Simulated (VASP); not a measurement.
# Te2Pt (Moncheite) with PBE + D3(BJ): from relaxation to properties, part 4 of 4

Aim: relax Te2Pt (Moncheite) with PBE + D3(BJ), compute its properties on that cell and hold them against experiment. The start is a cell from a database of measured crystal structures.

VASP 6.6.1, plane waves and PAW; the level of theory is named at each step.

Still holding for the runs below: The k-mesh is coarse for a metal.

So far. Step 5 (Total and projected DOS (PBE + D3(BJ))): The finer mesh and the other smearing move the Fermi level by +0.04 eV from the 6×6×4 run, a small shift, which tests the Fermi level alone. Of the states within 0.3 eV of the Fermi level, the largest shares in the PAW spheres are Te p 30 % and Pt d 29 %. The rest lies in smaller channels or between the spheres. The relaxed cell has a = 4.046, c = 5.124 Å (conventional setting).

The database entry behind the starting cell differs from later determinations by our own check (about 0.4 % short, ideal inner coordinate), so it need not match the best structure at ambient conditions.

### 7. Core levels (PBE + D3(BJ))

Level of this step: PBE with D3(BJ); plane waves and PAW (Te, Pt) (VASP).

Core levels shift with the potential at each site, so they tell like atoms on unlike sites apart.

File INCAR:

```
SYSTEM = Te2Pt
PREC = Accurate
ENCUT = 400
EDIFF = 1E-06
NELM = 100
ISMEAR = 0
SIGMA = 0.05
LREAL = .FALSE.
ALGO = Normal
GGA = PE
IVDW = 12
NBANDS = 17
LORBIT = 11
LWAVE = .FALSE.
LCHARG = .FALSE.
KPAR = 2
ICORELEVEL = 1
```

File POSCAR:

```
Te2Pt
1.0
    4.0457316313      0.0000000000      0.0000000000
   -2.0228658157      3.5037063697      0.0000000000
    0.0000000000      0.0000000000      5.1244101219
Te Pt
2 1
Direct
    0.3333333333      0.6666666667      0.2653140221
    0.6666666667      0.3333333333      0.7346859779
    0.0000000000      0.0000000000      0.0000000000
```

File KPOINTS:

```
Automatic mesh
0
Gamma
6 6 4
0 0 0
```

Potentials, in the order of the species: Te and Pt (PBE family, release 64).

Run with:

```
> mpirun -np 2 vasp_std
```

The program printed:

```text
[... set-up lines as in an earlier step ...]
 entering main loop
       N       E                     dE             d eps       ncg     rms          rms(c)
DAV:   1     0.877540779165E+02    0.87754E+02   -0.80233E+03   840   0.882E+02
DAV:   2    -0.104370857320E+02   -0.98191E+02   -0.95238E+02  1062   0.183E+02
DAV:   3    -0.138423297845E+02   -0.34052E+01   -0.33884E+01   949   0.349E+01
DAV:   4    -0.138877825477E+02   -0.45453E-01   -0.45443E-01  1128   0.450E+00
DAV:   5    -0.138884785197E+02   -0.69597E-03   -0.69596E-03  1011   0.439E-01    0.133E+01
DAV:   6    -0.136333732155E+02    0.25511E+00   -0.21016E+00   856   0.122E+01    0.853E+00
DAV:   7    -0.135402418759E+02    0.93131E-01   -0.53003E-01   846   0.687E+00    0.375E+00
DAV:   8    -0.135135716050E+02    0.26670E-01   -0.72736E-02   883   0.227E+00    0.886E-01
DAV:   9    -0.135123117344E+02    0.12599E-02   -0.81278E-03   926   0.731E-01    0.367E-01
DAV:  10    -0.135123686272E+02   -0.56893E-04   -0.11131E-03   942   0.202E-01    0.799E-02
DAV:  11    -0.135123659105E+02    0.27167E-05   -0.12683E-04  1016   0.737E-02    0.685E-02
DAV:  12    -0.135123699073E+02   -0.39968E-05   -0.68542E-06   925   0.168E-02    0.412E-02
DAV:  13    -0.135123692381E+02    0.66925E-06   -0.63287E-06   841   0.193E-02
   1 F= -.15205075E+02 E0= -.15204644E+02  d E =-.862764E-03
```

Wall time 4.8 s (2 MPI ranks of AMD EPYC 9R45, shared host); peak memory 0.32 GiB; 8.7 s of CPU time.

OUTCAR, selected parts (step 7):

```text
   NELECT =      22.0000    total number of electrons

 the core state eigenenergies are
   1-  1s -31608.1395  2s  -4835.6753  2p  -4339.0759  3s   -951.8755  3p   -790.5336
       3d   -546.7833  4s   -151.3583  4p   -101.3951  4d    -28.7091
   2-  1s -31608.1395  2s  -4835.6753  2p  -4339.0759  3s   -951.8755  3p   -790.5336
       3d   -546.7833  4s   -151.3583  4p   -101.3951  4d    -28.7091
   3-  1s -78390.1596  2s -13759.8218  2p -11920.0908  3s  -3223.6916  3p  -2688.1923
       3d  -2108.5636  4s   -684.0133  4p   -508.4591  4d   -295.5354  4f    -58.9492
       5s    -90.4523  5p    -44.5700

 E-fermi :   8.8348

 k-point     2 :       0.1667   -0.0000    0.0000
  band No.  band energies     occupation
    ...
      7       4.9827      2.00000
      8       5.7603      2.00000
      9       6.9666      2.00000
     10       7.5178      2.00000
     11       8.4732      2.00000
     12      10.3464      0.00000
     13      10.7502      0.00000
     14      12.7184      0.00000
     15      13.5914      0.00000
     16      15.1975      0.00000
    ...

 Edisp (eV)   -1.69271

  Total       0.02023     0.02023     0.03266    -0.00000     0.00000     0.00000
  in kB       0.44610     0.44610     0.72041    -0.00000     0.00000     0.00000
  external pressure =        0.54 kB  Pullay stress =        0.00 kB

 POSITION                                       TOTAL-FORCE (eV/Angst)
 -----------------------------------------------------------------------------------
     -0.00000      2.33580      1.35958         0.000000     -0.000000     -0.000986
      2.02287      1.16790      3.76483        -0.000000      0.000000      0.000986
      0.00000      0.00000      0.00000        -0.000000      0.000000      0.000000
 -----------------------------------------------------------------------------------
    total drift:                                0.000000     -0.000000     -0.000000

  FREE ENERGIE OF THE ION-ELECTRON SYSTEM (eV)
  ---------------------------------------------------
  free  energy   TOTEN  =       -15.2050749115 eV

  energy  without entropy=      -15.2042121470  energy(sigma->0) =      -15.20464353

[... 12 parts as in an earlier step ...]

[... 4 further parts left out ...]
```

These are scalar-relativistic Kohn-Sham levels of the ground state, with no core hole, so they are not binding energies.

Numbers from this step:

```yaml
scf_cycles: 13
irreducible_k_points: 24
free_energy_toten: -15.21 eV
fermi_energy: 8.835 eV
pressure: 0.05375 GPa
```

Kohn-Sham core levels. Core levels, by row:

```
atom  shell  level below the Fermi level (eV)
 Te1     1s                             31617
 Te1     2s                              4845
 Te1     2p                              4348
 Te1     3s                             960.7
 Te1     3p                             799.4
 Te1     3d                             555.6
 Te1     4s                             160.2
 Te1     4p                             110.2
 Te1     4d                             37.54
 Te2     1s                             31617
 Te2     2s                              4845
 Te2     2p                              4348
 Te2     3s                             960.7
 Te2     3p                             799.4
 Te2     3d                             555.6
 Te2     4s                             160.2
 Te2     4p                             110.2
 Te2     4d                             37.54
 Pt3     1s                             78399
 Pt3     2s                             13769
 Pt3     2p                             11929
 Pt3     3s                              3233
 Pt3     3p                              2697
 Pt3     3d                              2117
 Pt3     4s                             692.8
 Pt3     4p                             517.3
 Pt3     4d                             304.4
 Pt3     4f                             67.78
 Pt3     5s                             99.29
 Pt3     5p                              53.4
```

Atoms of one element give levels within 0.1 eV of each other.

### 8. Bands along the symmetry lines (PBE + D3(BJ) + SOC)

This step: PBE with D3(BJ), spin-orbit coupling; plane waves and PAW (Te, Pt) (VASP 6.6.1).

The mesh alone shows little of the dispersion and can miss band extrema, so KPOINTS_OPT adds a path through the symmetry points after the self-consistent cycle. Spin-orbit coupling needs spinors and the noncollinear program, where each band holds one electron.

INCAR, as its differences from that of step 7:

```diff
@@ -11,3 +11,9 @@
 IVDW = 12
-NBANDS = 17
+LNONCOLLINEAR = .TRUE.
+MAGMOM = 0 0 0 0 0 0 0 0 0
+NBANDS = 34
+GGA_COMPAT = .FALSE.
+LASPH = .TRUE.
+LSORBIT = .TRUE.
+LMAXMIX = 4
 LORBIT = 11
@@ -16,2 +22 @@
 KPAR = 2
-ICORELEVEL = 1
```

POSCAR is that of step 7.

File KPOINTS:

```
Automatic mesh
0
Gamma
5 5 3
0 0 0
```

File KPOINTS_OPT:

```
Line mode
16
Line-mode
Reciprocal
  0.00000000   0.00000000   0.00000000 GAMMA
  0.50000000   0.00000000   0.00000000 M

  0.50000000   0.00000000   0.00000000 M
  0.33333333   0.33333333   0.00000000 K

  0.33333333   0.33333333   0.00000000 K
  0.00000000   0.00000000   0.00000000 GAMMA

  0.00000000   0.00000000   0.00000000 GAMMA
  0.00000000   0.00000000   0.50000000 A

  0.00000000   0.00000000   0.50000000 A
  0.50000000   0.00000000   0.50000000 L

  0.50000000   0.00000000   0.50000000 L
  0.33333333   0.33333333   0.50000000 H

  0.33333333   0.33333333   0.50000000 H
  0.00000000   0.00000000   0.50000000 A

  0.50000000   0.00000000   0.50000000 L
  0.50000000   0.00000000   0.00000000 M

  0.33333333   0.33333333   0.00000000 K
  0.33333333   0.33333333   0.50000000 H
```

Run with:

```
> mpirun -np 2 vasp_ncl
```

The program printed:

```text
[... set-up lines as in an earlier step ...]
 entering main loop
       N       E                     dE             d eps       ncg     rms          rms(c)
DAV:   1     0.907025949122E+02    0.90703E+02   -0.77262E+03   840   0.892E+02
DAV:   2    -0.931613126639E+01   -0.10002E+03   -0.94651E+02   984   0.185E+02
DAV:   3    -0.143540516979E+02   -0.50379E+01   -0.49368E+01   958   0.402E+01
DAV:   4    -0.144341938075E+02   -0.80142E-01   -0.80075E-01   960   0.572E+00
DAV:   5    -0.144359237361E+02   -0.17299E-02   -0.17298E-02   988   0.819E-01    0.147E+01
DAV:   6    -0.141760473407E+02    0.25988E+00   -0.18425E+00   854   0.131E+01    0.101E+01
DAV:   7    -0.140733561214E+02    0.10269E+00   -0.41451E-01   852   0.694E+00    0.476E+00
DAV:   8    -0.140555296675E+02    0.17826E-01   -0.51727E-02   894   0.160E+00    0.142E+00
DAV:   9    -0.140507399929E+02    0.47897E-02   -0.11103E-02   868   0.105E+00    0.502E-01
DAV:  10    -0.140508274152E+02   -0.87422E-04   -0.17523E-03   958   0.267E-01    0.163E-01
DAV:  11    -0.140508720671E+02   -0.44652E-04   -0.14635E-04   888   0.827E-02    0.631E-02
DAV:  12    -0.140508791894E+02   -0.71223E-05   -0.46183E-05   936   0.430E-02    0.468E-02
DAV:  13    -0.140508770885E+02    0.21009E-05   -0.23407E-06   888   0.115E-02    0.213E-02
DAV:  14    -0.140508783592E+02   -0.12707E-05   -0.93688E-07   684   0.668E-03    0.115E-02
DAV:  15    -0.140508787179E+02   -0.35871E-06   -0.28623E-07   562   0.364E-03
   1 F= -.15743584E+02 E0= -.15742658E+02  d E =-.185283E-02  mag=     0.0000    -0.0000    -0.0000
 Start KPOINTS_OPT (optional k-point list driver)
k-point batch [1-12\144]
       N       E                     dE             ncg
DAV:   1     0.228558040738E+04    0.66951E+03      816
DAV:   2     0.103165043052E+04   -0.12539E+04      996
DAV:   3     0.966562823627E+03   -0.65088E+02     1002
DAV:   4     0.965455543627E+03   -0.11073E+01      948
DAV:   5     0.965429059713E+03   -0.26484E-01      968
DAV:   6     0.965428039179E+03   -0.10205E-02      992
DAV:   7     0.965428020973E+03   -0.18206E-04      974
DAV:   8     0.965428020159E+03   -0.81389E-06      672
[...]
k-point batch [133-144\144]
       N       E                     dE             ncg
DAV:   1     0.211802946250E+04   -0.56867E+04      832
DAV:   2     0.896689433529E+03   -0.12213E+04     1008
DAV:   3     0.846259227896E+03   -0.50430E+02      986
DAV:   4     0.845488640992E+03   -0.77059E+00     1030
DAV:   5     0.845471404655E+03   -0.17236E-01     1000
DAV:   6     0.845470727704E+03   -0.67695E-03     1040
DAV:   7     0.845470700782E+03   -0.26923E-04      976
DAV:   8     0.845470699512E+03   -0.12693E-05      772
DAV:   9     0.845470699446E+03   -0.66225E-07      712
```

Elapsed: 70 s, on 2 MPI ranks; peak memory 0.56 GiB; 2.3 min of CPU time.

Parts of OUTCAR (step 8):

```text
   k-points           NKPTS =     12   k-points in BZ     NKDIM =     12   number of bands    NBANDS=     34

   NELECT =      22.0000    total number of electrons

 E-fermi :   8.7827

 k-point     1 :       0.0000    0.0000    0.0000
  band No.  band energies     occupation
    ...
     16       6.3152      1.00000
     17       7.7861      1.00000
     18       7.7861      1.00000
     19       8.7490      0.82960
     20       8.7490      0.82960
     21       9.6127      0.00000
     22       9.6127      0.00000
     23       9.7213      0.00000
     24       9.7213      0.00000
     25      10.5407      0.00000
    ...

 Edisp (eV)   -1.69271

  Total       0.17760     0.17760     0.20806    -0.00000     0.00000     0.00000
  in kB       3.91732     3.91732     4.58913    -0.00000     0.00000     0.00000
  external pressure =        4.14 kB  Pullay stress =        0.00 kB

 POSITION                                       TOTAL-FORCE (eV/Angst)
 -----------------------------------------------------------------------------------
     -0.00000      2.33580      1.35958         0.000000     -0.000000      0.025986
      2.02287      1.16790      3.76483        -0.000000      0.000000     -0.025986
      0.00000      0.00000      0.00000        -0.000000      0.000000      0.000000
 -----------------------------------------------------------------------------------
    total drift:                                0.000000     -0.000000     -0.000000

  FREE ENERGIE OF THE ION-ELECTRON SYSTEM (eV)
  ---------------------------------------------------
  free  energy   TOTEN  =       -15.7435843914 eV

  energy  without entropy=      -15.7417315609  energy(sigma->0) =      -15.74265798

 Spin-Orbit-Coupling matrix elements
 Ion:    1  E_soc:     -0.1954360
 Ion:    2  E_soc:     -0.1954360
 Ion:    3  E_soc:     -0.6753334

 magnetization (x)
# of ion       s       p       d       tot
------------------------------------------
    1        0.000   0.000   0.000   0.000
    2        0.000   0.000  -0.000  -0.000
    3       -0.000   0.000   0.000   0.000
--------------------------------------------------
tot         -0.000   0.000  -0.000  -0.000

 magnetization (y)
# of ion       s       p       d       tot
------------------------------------------
    1       -0.000   0.000   0.000   0.000
    2       -0.000   0.000   0.000   0.000
    3        0.000   0.000   0.000   0.000
--------------------------------------------------
tot         -0.000   0.000   0.000   0.000

 magnetization (z)
# of ion       s       p       d       tot
------------------------------------------
    1        0.000   0.000   0.000   0.000
    2        0.000   0.000   0.000   0.000
    3        0.000   0.000   0.000   0.000
--------------------------------------------------
tot          0.000   0.000   0.000   0.000

[... 6 parts as in an earlier step ...]

[... 10 further parts left out ...]
```

LASPH is switched on together with spin-orbit coupling, so the change from the scalar run holds both.

This step gave:

```yaml
scf_cycles: 15
bands: 34
irreducible_k_points: 12
free_energy_toten: -15.74 eV
energy_at_zero_smearing: -15.74 eV
fermi_energy: 8.783 eV
pressure: 0.4141 GPa
```

On-site spin-orbit energy by atom:

| atom | on-site spin-orbit energy (eV) |
| --- | --- |
| Te1 | -0.195 |
| Te2 | -0.195 |
| Pt3 | -0.675 |

Electronic bands along the path, in eV, zero at the Fermi level; # counts the bands kept:

| point | #15 | #16 | #17 | #18 | #19 | #20 | #21 | #22 |
| --- | --- | --- | --- | --- | --- | --- | --- | --- |
| Γ | -0.03 | -0.03 | 0.83 | 0.83 | 0.94 | 0.94 | 1.76 | 1.76 |
| 0.47 of the way | -1.73 | -1.73 | -0.84 | -0.84 | 1.63 | 1.63 | 2.02 | 2.02 |
| M | -3.08 | -3.08 | -2.65 | -2.65 | 0.18 | 0.18 | 2.66 | 2.66 |
| 0.53 of the way | -2.51 | -2.51 | -1.49 | -1.49 | -0.05 | -0.05 | 1.12 | 1.12 |
| K | -1.82 | -1.82 | -1.64 | -1.64 | -0.14 | -0.14 | -0.06 | -0.06 |
| 0.47 of the way | -2.28 | -2.28 | -0.04 | -0.04 | 0.63 | 0.63 | 1.66 | 1.66 |
| Γ | -0.03 | -0.03 | 0.83 | 0.83 | 0.94 | 0.94 | 1.76 | 1.76 |
| 0.47 of the way | -0.52 | -0.52 | 0.44 | 0.44 | 1.42 | 1.42 | 1.64 | 1.64 |
| A | -1.30 | -1.30 | -0.89 | -0.89 | 2.16 | 2.16 | 2.41 | 2.41 |
| 0.47 of the way | -1.08 | -1.08 | -0.78 | -0.78 | 0.74 | 0.74 | 0.98 | 0.98 |
| L | -2.35 | -2.35 | -0.57 | -0.57 | 0.33 | 0.33 | 1.44 | 1.44 |
| 0.47 of the way | -2.37 | -2.37 | -1.90 | -1.90 | 1.66 | 1.66 | 2.27 | 2.27 |
| H | -2.57 | -2.57 | -2.39 | -2.39 | 2.53 | 2.53 | 2.80 | 2.80 |
| 0.47 of the way | -1.61 | -1.61 | -1.37 | -1.37 | 0.60 | 0.60 | 1.86 | 1.86 |
| A | -1.30 | -1.30 | -0.89 | -0.89 | 2.16 | 2.16 | 2.41 | 2.41 |
| jump to L | -2.35 | -2.35 | -0.57 | -0.57 | 0.33 | 0.33 | 1.44 | 1.44 |
| 0.47 of the way | -2.79 | -2.79 | -1.52 | -1.52 | 1.22 | 1.22 | 1.52 | 1.52 |
| M | -3.08 | -3.08 | -2.65 | -2.65 | 0.18 | 0.18 | 2.66 | 2.66 |
| jump to K | -1.82 | -1.82 | -1.64 | -1.64 | -0.14 | -0.14 | -0.06 | -0.06 |
| 0.53 of the way | -2.35 | -2.35 | -2.18 | -2.18 | 1.33 | 1.33 | 1.42 | 1.42 |
| H | -2.57 | -2.57 | -2.39 | -2.39 | 2.53 | 2.53 | 2.80 | 2.80 |

Of the projections kept (Te, Pt), the largest for each band there; the rest of the weight can lie on other orbitals:

```
point      #15      #16      #17      #18      #19      #20      #21      #22
    Γ  Te 0.85  Te 0.85  Te 0.52  Te 0.52  Te 0.60  Te 0.60  Te 0.98  Te 0.98
    M  Pt 0.95  Pt 0.95  Pt 0.80  Pt 0.80  Pt 0.65  Pt 0.65  Te 0.65  Te 0.65
    K  Te 0.52  Te 0.52  Pt 0.66  Pt 0.66  Pt 0.61  Pt 0.61  Pt 0.66  Pt 0.66
    Γ  Te 0.85  Te 0.85  Te 0.52  Te 0.52  Te 0.60  Te 0.60  Te 0.98  Te 0.98
    A  Pt 0.51  Pt 0.51  Te 0.92  Te 0.92  Te 0.55  Te 0.55  Te 0.60  Te 0.60
    L  Te 0.75  Te 0.75  Te 0.83  Te 0.83  Pt 0.52  Pt 0.52  Pt 0.56  Pt 0.56
```

At these settings, which differ from those of the relaxation, the cell is under a pressure of 0.4 GPa.

### 9. Summary of results

| Property | Result |
| --- | --- |
| relaxed volume | 24.21 Å³/atom |
| relaxed conventional cell a, b, c | 4.046, 4.046, 5.124 Å; angles 90.0, 90.0, 120.0° |
| space group after relaxing, within 0.02 Å | P-3m1 (No. 164) |
| band gap | none, a metal |
| DOS at the Fermi level | 1.01 states/eV/cell |
| highest zone-centre mode | 171 cm⁻¹ |
| shallowest level of the frozen cores | Te1 4d, 37.5 eV deep |
| band gap (PBE + D3(BJ) + SOC) | none, a metal |

With PBE + D3(BJ), Te2Pt (Moncheite) relaxes to 24.21 Å³/atom in space group P-3m1 (held by the symmetry of the run) and comes out as a metal. Against the listed cell the volume lies +0.3 % (a +0.9 %, c -1.5 %). Bands along the symmetry lines (PBE + D3(BJ)): Of the bands kept, 3 cross the Fermi level on this path. Vibrations at Γ (PBE + D3(BJ)): The highest mode in this list at Γ, 170.9 cm⁻¹, has its largest share on Pt (57 % of the kinetic energy). Bands along the symmetry lines (PBE + D3(BJ) + SOC): Of the bands kept, 6 cross the Fermi level on this path (spinor bands, one electron each). LASPH was switched on together with spin-orbit coupling, so shifts put down to the coupling hold both changes. The k-sampling is coarse for a metal, so the Fermi level, pressures and the shape of the cell carry errors. Modes at Γ alone can't show that the crystal is stable at other wave vectors. No search among competing phases was made, and a listed structure need not be the one stable at ambient conditions. All values are for a static lattice at zero temperature.

Comparison with the measured values:

```
              quantity  measured  PBE with D3(BJ)
lattice constant a (Å)     4.025   4.046 (+0.5 %)
lattice constant c (Å)     5.224   5.124 (-1.9 %)
 Raman mode, Eg (cm⁻¹)       110     105 (-4.9 %)
Raman mode, A1g (cm⁻¹)       157     154 (-1.8 %)
```

Measured values from arxiv:2312.15371 (2024) and arxiv:1607.03643 (2016).

**Verdict.** The lattice constant a is off by +0.5 %: good agreement. The lattice constant c is off by -1.9 %: fair agreement. The Raman mode is off by -4.9 %: fair agreement. The Raman mode is off by -1.8 %: good agreement. The grades are ours: good and fair within 0.7 and 1.5 % for the lattice constant a, 0.8 and 2 % for the lattice constant c and 3 and 7 % for the Raman mode. For lattice constants and Raman mode the calculation has a static lattice, without zero-point motion or thermal expansion (measured at up to 300 K).

[Lines on the potential files, build, host, timing and source positions are cut from VASP's logs without a mark.]

[Logs are printed without paths, hosts, clocks, repeated set-up lines and the standing remarks that a program may print on its own settings, such as how far it seeks lower states.]

[Hosts, paths, dates, database ids (printed as entryN), source tags and the programs' standing remarks are cut or masked in the printed files.]

[A measured line is paired with the nearest computed mode of its activity, which favours agreement.]

[In band tables of VASP the shares of atoms and orbitals are scaled to a sum of 1 inside the atoms' spheres.]
